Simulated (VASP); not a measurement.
# NaMgF3 (Neighborite) (Pm-3m) in VASP: notebook

Runs on NaMgF3 (Neighborite). Level: PBEsol. Tasks: single point.

All numbers are computed with VASP 6.6.1; they aren't measurements. Logs are shortened: lines on timing, memory, paths and dates and some standing lists are left out, and cuts for length are marked.

## (1) The structure

Symmetry: Pm-3m, No. 221, cubic system. Conventional cell: a = 3.876 Å, b = 3.876 Å, c = 3.876 Å, α = 90.00°, β = 90.00°, γ = 90.00°. Around Na (site symmetry m-3m) lie 12 F at 2.74 Å. Mg (site symmetry m-3m) has 6 F at 1.94 Å as nearest neighbours. F (site symmetry 4/mmm) has 2 Mg at 1.94 Å as nearest neighbours.

## (2) Single point, PBEsol

The input, INCAR:

```
PREC = Accurate ; ENCUT = 520
EDIFF = 1E-7 ; ISMEAR = 0
SIGMA = 0.01 ; LREAL = False
LASPH = True ; NELM = 60
ALGO = Normal ; ISIF = 2
LWAVE = False ; LCHARG = False
GGA = PS ; NBANDS = 23
```

The input, KPOINTS:

```
regular mesh
0
Gamma
  4 4 4
```

The input, POSCAR:

```
NaMgF3
1.0
    3.8760000000      0.0000000000      0.0000000000
    0.0000000000      3.8760000000      0.0000000000
    0.0000000000      0.0000000000      3.8760000000
Na Mg F
1 1 3
Direct
    0.0000000000      0.0000000000      0.0000000000
    0.5000000000      0.5000000000      0.5000000000
    0.5000000000      0.5000000000      0.0000000000
    0.0000000000      0.5000000000      0.5000000000
    0.5000000000      0.0000000000      0.5000000000
```

Potentials or basis: VASP PAW PBE potentials, release 64 (Na_pv, Mg, F).

The run is started by

```bash
$ cat potpaw_PBE.64/Na_pv/POTCAR potpaw_PBE.64/Mg/POTCAR potpaw_PBE.64/F/POTCAR > POTCAR
$ mpirun -np 1 vasp_std > vasp.out
```

OUTCAR:

```text
PREC = Accurate
   ENCUT = 520
   EDIFF = 1E-7
   ISMEAR = 0
   LREAL = False
   LASPH = True
   NELM = 60
   ISIF = 2
   GGA = PS

 ion  position               nearest neighbor table
   1  0.000  0.000  0.000-
   2  0.500  0.500  0.500-   3 1.94   4 1.94   5 1.94   3 1.94   5 1.94   4 1.94
   3  0.500  0.500  0.000-   2 1.94   2 1.94
   4  0.000  0.500  0.500-   2 1.94   2 1.94
   5  0.500  0.000  0.500-   2 1.94   2 1.94

  LATTYP: Found a simple cubic cell.
 ALAT       =     3.8760000000

  Lattice vectors:

 A1 = (   3.8760000000,   0.0000000000,   0.0000000000)
 A2 = (   0.0000000000,   3.8760000000,   0.0000000000)
 A3 = (   0.0000000000,   0.0000000000,   3.8760000000)

Analysis of symmetry for initial positions (statically):
=====================================================================
 Subroutine PRICEL returns:
 Original cell was already a primitive cell.

 Routine SETGRP: Setting up the symmetry group for a
 simple cubic supercell.

 Subroutine GETGRP returns: Found 48 space group operations
 (whereof 48 operations were pure point group operations)
 out of a pool of 48 trial point group operations.

The static configuration has the point symmetry O_h .

Analysis of symmetry for dynamics (positions and initial velocities):
=====================================================================
 Subroutine PRICEL returns:
 Original cell was already a primitive cell.

 Routine SETGRP: Setting up the symmetry group for a
 simple cubic supercell.

 Subroutine GETGRP returns: Found 48 space group operations
 (whereof 48 operations were pure point group operations)
 out of a pool of 48 trial point group operations.

The dynamic configuration has the point symmetry O_h .

 Subroutine INISYM returns: Found 48 space group operations
 (whereof 48 operations are pure point group operations),
 and found     1 'primitive' translations

----------------------------------------------------------------------------------------

                                     Primitive cell

  volume of cell :      58.2306

  direct lattice vectors                    reciprocal lattice vectors
[... 76 lines left out ...]
   ENCUT  =  520.0 eV  38.22 Ry    6.18 a.u.   7.21  7.21  7.21*2*pi/ulx,y,z
   NELM   =     60;   NELMIN=  2; NELMDL= -5     # of ELM steps
   EDIFF  = 0.1E-06   stopping-criterion for ELM
   LREAL  =      F    real-space projection
   EDIFFG = 0.1E-05   stopping-criterion for IOM
   NSW    =      0    number of steps for IOM
   IBRION =     -1    ionic relax: 0-MD 1-quasi-New 2-CG
   NFREE  =      0    steps in history (QN), initial steepest desc. (CG)
   ISIF   =      2    stress and relaxation
   ISYM   =      2    0-nonsym 1-usesym 2-fastsym
   POTIM  = 0.5000    time-step for ionic-motion
   TEBEG  =    0.0;   TEEND  =   0.0 temperature during run
   PSTRESS=    0.0 pullay stress
   NELECT =      30.0000    total number of electrons
   NUPDOWN=      -1.0000    fix difference up-down
   EMIN   =  10.00;   EMAX   =-10.00  energy-range for DOS
   EFERMI =   0.00;   METHOD = LEGACY
   ISMEAR =     0;   SIGMA  =   0.01  broadening in eV -4-tet -1-fermi 0-gaus
   EFERMI_NEDOS =   21; number of points for ismear=-14 and -15
   IALGO  =     38    algorithm
   IMIX   =      4    mixing-type and parameters
     AMIX     =   0.40;   BMIX     =  1.00
     AMIX_MAG =   1.60;   BMIX_MAG =  1.00
  volume/ion in A,a.u.               =      11.65        78.59
  Fermi-wavevector in a.u.,A,eV,Ry     =   1.312396  2.480068 23.434438  1.722383
  Thomas-Fermi vector in A             =   2.442791
   LORBIT       =      0    0 simple, 1 ext, 2 COOP (PROOUT), +10 PAW based schemes
   GGA     = PS    functional components
   LHFCALC =     F    Hartree Fock is set to
   AEXX    =    0.0000 exact exchange contribution
   IVDW    =     0    specifies the selected vdW correction
   LEPSILON=     F    determine dielectric tensor
   LRPA    =     F    only Hartree local field effects (RPA)
 non-spin polarized calculation
 Gauss-broadening in eV      SIGMA  =   0.01
  energy-cutoff  :      520.00
  volume of cell :       58.23
 maximum number of plane-waves:      1596
 NGX is ok and might be reduce to    30
   NGX = 15   NGY = 15   NGZ = 15

 number of electron      30.0000040 magnetization

 Free energy of the ion-electron system (eV)
  ---------------------------------------------------
  ext. energy  EPLUGINS =         0.00000000
  ---------------------------------------------------
  free energy    TOTEN  =       -25.01172547 eV

  energy without entropy =      -25.01172547  energy(sigma->0) =      -25.01172547

 E-fermi :  -1.3914     XC(G=0):  -9.6295

 val. band max:       -1.4417735878   @ k =   0.5000   0.5000   0.5000
 cond. band min:       4.6422752666   @ k =   0.0000   0.0000   0.0000
 fundamental gap:      6.0840488543
 Fermi energy:        -1.3914184140

 k-point     1 :       0.0000    0.0000    0.0000
  band No.  band energies     occupation
      1     -21.7913      2.00000
      2     -21.4007      2.00000
      3     -21.4007      2.00000
      4     -21.4007      2.00000
      5     -20.9115      2.00000
      6     -20.9115      2.00000
[... 249 lines left out ...]
     22      11.9835      0.00000
     23      14.9399      0.00000

------------------------ aborting loop because EDIFF is reached ----------------------------------------

  FORCE on cell =-STRESS in cart. coord.  units (eV):
  Direction    XX          YY          ZZ          XY          YZ          ZX
  --------------------------------------------------------------------------------------
  -------------------------------------------------------------------------------------
  Total        0.4918271      0.4918271      0.4918271     -0.0000000      0.0000000     -0.0000000
  in kB       13.5323035     13.5323035     13.5323035     -0.0000000      0.0000000     -0.0000000
  external PRESSURE =      13.5323035 kB  Pullay stress =       0.0000000 kB

 VOLUME and BASIS-vectors are now :
 -----------------------------------------------------------------------------
  energy-cutoff  :      520.00
  volume of cell :       58.23
      direct lattice vectors                 reciprocal lattice vectors
     3.876000000  0.000000000  0.000000000     0.257997936  0.000000000  0.000000000
     0.000000000  3.876000000  0.000000000     0.000000000  0.257997936  0.000000000
     0.000000000  0.000000000  3.876000000     0.000000000  0.000000000  0.257997936

 POSITION                                       TOTAL-FORCE (eV/Angst)
 -----------------------------------------------------------------------------------
      0.00000      0.00000      0.00000         0.000000      0.000000      0.000000
      1.93800      1.93800      1.93800         0.000000      0.000000      0.000000
      1.93800      1.93800      0.00000         0.000000      0.000000      0.000000
      0.00000      1.93800      1.93800         0.000000      0.000000      0.000000
      1.93800      0.00000      1.93800         0.000000      0.000000      0.000000
 -----------------------------------------------------------------------------------
    total drift:                                0.000000      0.000000     -0.000000

  FREE ENERGIE OF THE ION-ELECTRON SYSTEM (eV)
  ---------------------------------------------------
  free  energy   TOTEN  =       -25.0117254740 eV

  energy  without entropy=      -25.0117254740  energy(sigma->0) =      -25.01172547
```

stdout:

```text
POSCAR found type information on POSCAR NaMgF
 POSCAR found :  3 types and       5 ions
 scaLAPACK will be used
 -----------------------------------------------------------------------------
|                                                                             |
|                                                                             |
|     You enforced a specific xc type in the INCAR file but a different       |
|     I HOPE YOU KNOW WHAT YOU ARE DOING!                                     |
|                                                                             |
 -----------------------------------------------------------------------------

 LDA part: xc-table for (Slater+PW92), standard interpolation
 POSCAR, INCAR and KPOINTS ok, starting setup
 FFT: planning ... GRIDC
 FFT: planning ... GRID_SOFT
 FFT: planning ... GRID
 WAVECAR not read
 entering main loop
```

It took 7.4 s on 1 thread of Intel Xeon 6975P-C (Granite Rapids), shared host; peak memory 0.16 GiB.

What came out:

* Free energy: -25.0117 eV
* Pressure: 1.4 GPa
* Band gap on the k mesh: 6.08 eV, indirect (least direct gap 6.55 eV)

Caveat: the PAW data sets were made with another functional, which shifts forces and pressure a little; the cell was measured hot, at 1273 K. A k mesh can miss the band edges.

(Part 1 of 2 ends here.)
